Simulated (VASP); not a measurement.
# Bi2WO6 (Aea2) in VASP: relaxation of cell and atoms with PBEsol

Aim: the relaxation of cell and atoms of Bi2WO6 with PBEsol.

All numbers are computed with VASP 6.6.1; they aren't measurements. Logs are shortened: lines on timing, memory, paths and dates and some standing lists are left out, and cuts for length are marked.

## (1) The cell of the first run

Symmetry: Aea2, No. 41, orthorhombic system. Conventional cell: a = 5.487 Å, b = 16.553 Å, c = 5.493 Å, α = 90.00°, β = 90.00°, γ = 90.00°. Within 2.9 Å of Bi (site symmetry 1) lie 6 O at 2.19 to 2.53 Å. W (site symmetry 2) has 6 O at 1.81 to 2.15 Å within 2.4 Å. Within 2.5 Å of O (site symmetry 1) lie 1 W at 1.88 Å and 2 Bi at 2.45 to 2.49 Å. O (site symmetry 1) has 2 W at 1.81 to 2.15 Å within 2.4 Å. O (site symmetry 1) has 4 Bi at 2.19 to 2.53 Å and 5 O at 2.74 to 2.75 Å within 2.9 Å.

## (2) Relaxation of cell and atoms, PBEsol

Contents of INCAR:

```
ALGO = Normal
EDIFF = 1E-7
EDIFFG = -0.01
ENCUT = 600
GGA = PS
IBRION = 2
ISIF = 3
ISMEAR = -1
KPAR = 4
LASPH = T
LCHARG = F
LREAL = Auto
LWAVE = F
NELM = 100
NSW = 80
PREC = Accurate
SIGMA = 0.01
```

Contents of KPOINTS:

```
k-points
0
Gamma
  5 5 5
```

Contents of POSCAR:

```
Bi2WO6
1.0
    5.4871111000      0.0000000000      0.0000000000
    0.0000000000      8.2762521000      2.7466948000
    0.0000000000     -8.2762521000      2.7466948000
Bi W O
4 2 12
Direct
    0.9763724900      0.6342888900      0.2876356700
    0.0236275100      0.2876356700      0.6342888900
    0.5236275100      0.1342888900      0.7876356700
    0.4763724900      0.7876356700      0.1342888900
    0.5000000000      0.4936706100      0.4936706100
    0.0000000000      0.9936706100      0.9936706100
    0.5809628400      0.6720607500      0.4567800400
    0.4190371600      0.4567800400      0.6720607500
    0.9190371600      0.1720607500      0.9567800400
    0.0809628400      0.9567800400      0.1720607500
    0.7555727700      0.7608069700      0.8040104100
    0.2444272300      0.8040104100      0.7608069700
    0.2377556000      0.4898321300      0.9909145200
    0.7622444000      0.9909145200      0.4898321300
    0.2622444000      0.9898321300      0.4909145200
    0.7377556000      0.4909145200      0.9898321300
    0.2555727700      0.3040104100      0.2608069700
    0.7444272300      0.2608069700      0.3040104100
```

Potentials or basis: VASP PAW PBE potentials, release 64 (Bi_d, W_sv, O).

On the command line:

```console
$ cat potpaw_PBE.64/Bi_d/POTCAR potpaw_PBE.64/W_sv/POTCAR potpaw_PBE.64/O/POTCAR > POTCAR
$ mpirun -np 4 vasp_std > vasp.out
```

OUTCAR:

```text
EDIFF = 1E-7
   EDIFFG = -0.01
   ENCUT = 600
   GGA = PS
   IBRION = 2
   ISIF = 3
   ISMEAR = -1
   LASPH = T
   LREAL = Auto
   NELM = 100
   NSW = 80
   PREC = Accurate

 ion  position               nearest neighbor table
   1  0.976  0.634  0.288-  16 2.19  13 2.26  14 2.32   9 2.45   7 2.49  15 2.53   3 3.70   3 3.70
                             4 3.74   4 3.74   2 3.75   2 3.75
   2  0.024  0.288  0.634-  15 2.19  14 2.26  13 2.32  10 2.45   8 2.49  16 2.53   4 3.70   4 3.70
                             3 3.74   3 3.74   1 3.75   1 3.75
   3  0.524  0.134  0.788-  14 2.19  15 2.26  16 2.32   7 2.45   9 2.49  13 2.53   1 3.70   1 3.70
                             2 3.74   2 3.74   4 3.75   4 3.75
   4  0.476  0.788  0.134-  13 2.19  16 2.26  15 2.32   8 2.45  10 2.49  14 2.53   2 3.70   2 3.70
                             1 3.74   1 3.74   3 3.75   3 3.75
   5  0.500  0.494  0.494-  17 1.81  18 1.81   7 1.88   8 1.88  11 2.15  12 2.15
   6  0.000  0.994  0.994-  11 1.81  12 1.81   9 1.88  10 1.88  17 2.15  18 2.15
   7  0.581  0.672  0.457-   5 1.88   3 2.45   1 2.49
   8  0.419  0.457  0.672-   5 1.88   4 2.45   2 2.49
   9  0.919  0.172  0.957-   6 1.88   1 2.45   3 2.49
  10  0.081  0.957  0.172-   6 1.88   2 2.45   4 2.49
  11  0.756  0.761  0.804-   6 1.81   5 2.15
  12  0.244  0.804  0.761-   6 1.81   5 2.15
  13  0.238  0.490  0.991-   4 2.19   1 2.26   2 2.32   3 2.53
  14  0.762  0.991  0.490-   3 2.19   2 2.26   1 2.32   4 2.53
  15  0.262  0.990  0.491-   2 2.19   3 2.26   4 2.32   1 2.53
  16  0.738  0.491  0.990-   1 2.19   4 2.26   3 2.32   2 2.53
  17  0.256  0.304  0.261-   5 1.81   6 2.15
  18  0.744  0.261  0.304-   5 1.81   6 2.15

  LATTYP: Found a base centered orthorhombic cell.
 ALAT       =     5.4933896000
 B/A-ratio  =     3.0131677171
 C/A-ratio  =     0.9988570809

  Lattice vectors:

 A1 = (   0.0000000000,   8.2762521000,   2.7466948000)
 A2 = (   0.0000000000,  -8.2762521000,   2.7466948000)
 A3 = (   5.4871111000,   0.0000000000,   0.0000000000)

Analysis of symmetry for initial positions (statically):
=====================================================================
 Subroutine PRICEL returns:
 Original cell was already a primitive cell.

 Routine SETGRP: Setting up the symmetry group for a
 base centered orthorhombic supercell.

 Subroutine GETGRP returns: Found  4 space group operations
 (whereof  2 operations were pure point group operations)
 out of a pool of  8 trial point group operations.

The static configuration has the point symmetry C_2 .
 The point group associated with its full space group is C_2v.

Analysis of symmetry for dynamics (positions and initial velocities):
=====================================================================
 Subroutine PRICEL returns:
 Original cell was already a primitive cell.

 Routine SETGRP: Setting up the symmetry group for a
 base centered orthorhombic supercell.

 Subroutine GETGRP returns: Found  4 space group operations
 (whereof  2 operations were pure point group operations)
 out of a pool of  8 trial point group operations.

The dynamic configuration has the point symmetry C_2 .
 The point group associated with its full space group is C_2v.

 Subroutine INISYM returns: Found  4 space group operations
 (whereof  2 operations are pure point group operations),
 and found     1 'primitive' translations

----------------------------------------------------------------------------------------

                                     Primitive cell

  volume of cell :     249.4697

  direct lattice vectors                    reciprocal lattice vectors
     5.487111100  0.000000000  0.000000000     0.182245262  0.000000000  0.000000000
     0.000000000  8.276252100  2.746694800     0.000000000  0.060413819  0.182036970
     0.000000000 -8.276252100  2.746694800     0.000000000 -0.060413819  0.182036970

  length of vectors
     5.487111100  8.720130799  8.720130799     0.182245262  0.191800126  0.191800126

  position of ions in fractional coordinates (direct lattice)
     0.976372490  0.634288890  0.287635670
     0.023627510  0.287635670  0.634288890
     0.523627510  0.134288890  0.787635670
     0.476372490  0.787635670  0.134288890
     0.500000000  0.493670610  0.493670610
     0.000000000  0.993670610  0.993670610
[... 10 lines left out ...]
     0.255572770  0.304010410  0.260806970
     0.744427230  0.260806970  0.304010410

  ion indices of the primitive-cell ions
[... 45 lines left out ...]

 Following reciprocal coordinates:
            Coordinates               Weight
  0.000000  0.000000  0.000000      1.000000
  0.200000  0.000000  0.000000      2.000000
  0.400000  0.000000  0.000000      2.000000
  0.000000  0.200000  0.000000      4.000000
  0.200000  0.200000  0.000000      8.000000
  0.400000  0.200000  0.000000      8.000000
[... 16 lines left out ...]
  0.200000  0.400000  0.400000      4.000000
  0.400000  0.400000  0.400000      4.000000
 [... further k-points ...]
   k-points           NKPTS =     27   k-points in BZ     NKDIM =     27   number of bands    NBANDS=     96
   number of dos      NEDOS =    301   number of ions     NIONS =     18
   total plane-waves  NPLWV = 235200
   dimension x,y,z NGX =    48 NGY =   70 NGZ =   70
   dimension x,y,z NGXF=    96 NGYF=  140 NGZF=  140
   ions per type =               4   2  12
   NGX,Y,Z   is equivalent  to a cutoff of  14.54, 13.35, 13.35 a.u.
   NGXF,Y,Z  is equivalent  to a cutoff of  29.09, 26.69, 26.69 a.u.
 SYSTEM =  unknown system
   PREC   = accura    normal or accurate (medium, high low for compatibility)
   ISTART =      0    job   : 0-new  1-cont  2-samecut
   ICHARG =      2    charge: 1-file 2-atom 10-const
   ISPIN  =      1    spin polarized calculation?
   LNONCOLLINEAR =      F non collinear calculations
   LSORBIT =      F    spin-orbit coupling
   LASPH  =      T    aspherical Exc in radial PAW
   ENCUT  =  600.0 eV  44.10 Ry    6.64 a.u.  10.96 17.42 17.42*2*pi/ulx,y,z
   NELM   =    100;   NELMIN=  2; NELMDL= -5     # of ELM steps
   EDIFF  = 0.1E-06   stopping-criterion for ELM
   LREAL  =      T    real-space projection
   EDIFFG = -.1E-01   stopping-criterion for IOM
   NSW    =     80    number of steps for IOM
   IBRION =      2    ionic relax: 0-MD 1-quasi-New 2-CG
   NFREE  =      1    steps in history (QN), initial steepest desc. (CG)
   ISIF   =      3    stress and relaxation
   ISYM   =      2    0-nonsym 1-usesym 2-fastsym
   POTIM  = 0.5000    time-step for ionic-motion
   TEBEG  =    0.0;   TEEND  =   0.0 temperature during run
   PSTRESS=    0.0 pullay stress
   NELECT =     160.0000    total number of electrons
   NUPDOWN=      -1.0000    fix difference up-down
   EMIN   =  10.00;   EMAX   =-10.00  energy-range for DOS
   EFERMI =   0.00;   METHOD = LEGACY
   ISMEAR =    -1;   SIGMA  =   0.01  broadening in eV -4-tet -1-fermi 0-gaus
   EFERMI_NEDOS =   21; number of points for ismear=-14 and -15
   IALGO  =     38    algorithm
   IMIX   =      4    mixing-type and parameters
     AMIX     =   0.40;   BMIX     =  1.00
     AMIX_MAG =   1.60;   BMIX_MAG =  1.00
  volume/ion in A,a.u.               =      13.86        93.53
  Fermi-wavevector in a.u.,A,eV,Ry     =   1.411808  2.667930 27.119145  1.993201
  Thomas-Fermi vector in A             =   2.533621
   LORBIT       =      0    0 simple, 1 ext, 2 COOP (PROOUT), +10 PAW based schemes
   GGA     = PS    functional components
   LHFCALC =     F    Hartree Fock is set to
   AEXX    =    0.0000 exact exchange contribution
   IVDW    =     0    specifies the selected vdW correction
   LEPSILON=     F    determine dielectric tensor
   LRPA    =     F    only Hartree local field effects (RPA)
 conjugate gradient relaxation of ions
 non-spin polarized calculation
  energy-cutoff  :      600.00
  volume of cell :      249.47
 maximum number of plane-waves:      8358
 NGX is ok and might be reduce to    48
   NGX = 21   NGY = 35   NGZ = 35

--------------------------------------- Ionic step        1  -------------------------------------------

 number of electron     160.0000012 magnetization

 Free energy of the ion-electron system (eV)
  ---------------------------------------------------
  ext. energy  EPLUGINS =         0.00000000
  ---------------------------------------------------
  free energy    TOTEN  =      -138.79358603 eV

  energy without entropy =     -138.79358603  energy(sigma->0) =     -138.79358603

------------------------ aborting loop because EDIFF is reached ----------------------------------------

  FORCE on cell =-STRESS in cart. coord.  units (eV):
  Direction    XX          YY          ZZ          XY          YZ          ZX
  --------------------------------------------------------------------------------------
  -------------------------------------------------------------------------------------
  Total       -0.7153478     -0.2577965     -0.8286812      0.0000000      0.0000000      0.0000000
  in kB       -4.5942008     -1.6556548     -5.3220653      0.0000000      0.0000000      0.0000000
  external PRESSURE =      -3.8573070 kB  Pullay stress =       0.0000000 kB
[... 137 lines left out ...]
  FREE ENERGIE OF THE ION-ELECTRON SYSTEM (eV)
  ---------------------------------------------------
  free  energy   TOTEN  =      -138.8013183243 eV

  energy  without entropy=     -138.8013183243  energy(sigma->0) =     -138.80131832

[... ionic steps 4 to 16 ...]

--------------------------------------- Ionic step       17  -------------------------------------------

 number of electron     160.0000003 magnetization

------------------------ aborting loop because EDIFF is reached ----------------------------------------
[... 99 lines left out ...]
--------------------------------------- Ionic step       19  -------------------------------------------

 number of electron     160.0000003 magnetization

 Free energy of the ion-electron system (eV)
  ---------------------------------------------------
  ext. energy  EPLUGINS =         0.00000000
  ---------------------------------------------------
  free energy    TOTEN  =      -138.80508585 eV

  energy without entropy =     -138.80508585  energy(sigma->0) =     -138.80508585

 E-fermi :   5.3216     XC(G=0): -11.1537

 val. band max:        5.0637914842   @ k =   0.0000  -0.4000   0.4000
 cond. band min:       6.8375884265   @ k =   0.0000  -0.4000   0.4000
 fundamental gap:      1.7737969424
 Fermi energy:         5.3215795407

 k-point     1 :       0.0000    0.0000    0.0000
  band No.  band energies     occupation
      1     -69.5250      2.00000
      2     -69.5240      2.00000
      3     -33.9083      2.00000
      4     -33.8617      2.00000
      5     -33.8526      2.00000
      6     -33.8038      2.00000
[... 2269 lines left out ...]
     91      10.3904      0.00000
     92      10.7135      0.00000

 [... further k-points ...]

 [bands above 92 left out]

------------------------ aborting loop because EDIFF is reached ----------------------------------------

  FORCE on cell =-STRESS in cart. coord.  units (eV):
  Direction    XX          YY          ZZ          XY          YZ          ZX
  --------------------------------------------------------------------------------------
  -------------------------------------------------------------------------------------
  Total       -0.0144924     -0.0138732      0.0085201      0.0000000      0.0000000      0.0000000
  in kB       -0.0938457     -0.0898358      0.0551721      0.0000000      0.0000000      0.0000000
  external PRESSURE =      -0.0428365 kB  Pullay stress =       0.0000000 kB
[... 33 lines left out ...]
  FREE ENERGIE OF THE ION-ELECTRON SYSTEM (eV)
  ---------------------------------------------------
  free  energy   TOTEN  =      -138.8050858511 eV

  energy  without entropy=     -138.8050858511  energy(sigma->0) =     -138.80508585

 reached required accuracy - stopping structural energy minimisation
```

Run time: 1.5 h. Hardware: 4 MPI ranks of Intel Xeon 6975P-C (Granite Rapids), shared host; peak memory 0.91 GiB.

Results:

```
Free energy                           : -138.8051 eV
Relaxed volume                        : 13.75 Å³/atom
Relaxed cell                          : a = 5.464 Å, b = 8.719 Å, c = 8.719 Å, α = 143.45°, β = 90.00°, γ = 90.00°
Space group after relaxing (to 0.1 Å) : Aea2 (No. 41)
Energy gained by relaxing             : 0.6 meV/atom
Ionic steps                           : 19
Pressure after relaxing               : 0.0 GPa
Largest force after relaxing          : 0.010 eV/Å
Band gap on the k mesh                : 1.77 eV
```

Forces on the atoms (eV/Å):
```
Bi   0.001  0.002 -0.001
Bi  -0.001 -0.002 -0.001
Bi  -0.001  0.002 -0.001
Bi   0.001 -0.002 -0.001
W    0.000  0.000 -0.001
W    0.000  0.000 -0.001
O    0.000  0.008  0.001
O    0.000 -0.008  0.001
O    0.000  0.008  0.001
O    0.000 -0.008  0.001
O   -0.002  0.005 -0.004
O    0.002 -0.005 -0.004
O   -0.001 -0.009  0.004
O    0.001  0.009  0.004
O    0.001 -0.009  0.004
O   -0.001  0.009  0.004
O   -0.002 -0.005 -0.004
O    0.002  0.005 -0.004
```

Step by step:
```csv
step,energy change (eV),largest force (eV/Å),pressure (GPa),volume (Å³)
1,0.0000,0.2272,-0.39,249.47
2,-0.0076,0.1183,-0.30,248.27
3,-0.0077,0.0841,-0.31,248.42
4,-0.0083,0.1026,0.49,247.06
5,-0.0094,0.0561,0.12,247.67
6,-0.0102,0.0422,-0.07,247.78
7,-0.0102,0.0513,-0.15,247.82
8,-0.0107,0.0416,-0.08,247.71
9,-0.0108,0.0355,-0.02,247.62
10,-0.0108,0.0343,0.00,247.59
11,-0.0110,0.0229,0.00,247.55
12,-0.0112,0.0189,0.02,247.47
13,-0.0112,0.0188,0.02,247.46
14,-0.0113,0.0158,0.00,247.47
15,-0.0114,0.0264,-0.04,247.49
16,-0.0114,0.0172,-0.03,247.48
17,-0.0115,0.0104,0.01,247.43
18,-0.0115,0.0104,0.00,247.42
19,-0.0115,0.0096,0.00,247.42
```

Final structure:
```
CELL_PARAMETERS angstrom
5.46410 0.00000 0.00000
0.00000 8.27959 2.73451
0.00000 -8.27959 2.73451
ATOMIC_POSITIONS crystal
Bi 0.97748 0.63563 0.28959
Bi 0.02252 0.28959 0.63563
Bi 0.52252 0.13563 0.78959
Bi 0.47748 0.78959 0.13563
W 0.50000 0.49590 0.49590
W 0.00000 0.99590 0.99590
O 0.58095 0.67163 0.45570
O 0.41905 0.45570 0.67163
O 0.91905 0.17163 0.95570
O 0.08095 0.95570 0.17163
O 0.75428 0.75996 0.80259
O 0.24572 0.80259 0.75996
O 0.23976 0.48867 0.99033
O 0.76024 0.99033 0.48867
O 0.26024 0.98867 0.49033
O 0.73976 0.49033 0.98867
O 0.25428 0.30259 0.25996
O 0.74572 0.25996 0.30259
```

Caveat: the PAW data sets were made with another functional, which shifts forces and pressure a little; spin-orbit coupling is left out, which moves the levels of the heavy elements; an odd mesh through Γ misses points on the zone boundary, where band edges can lie.
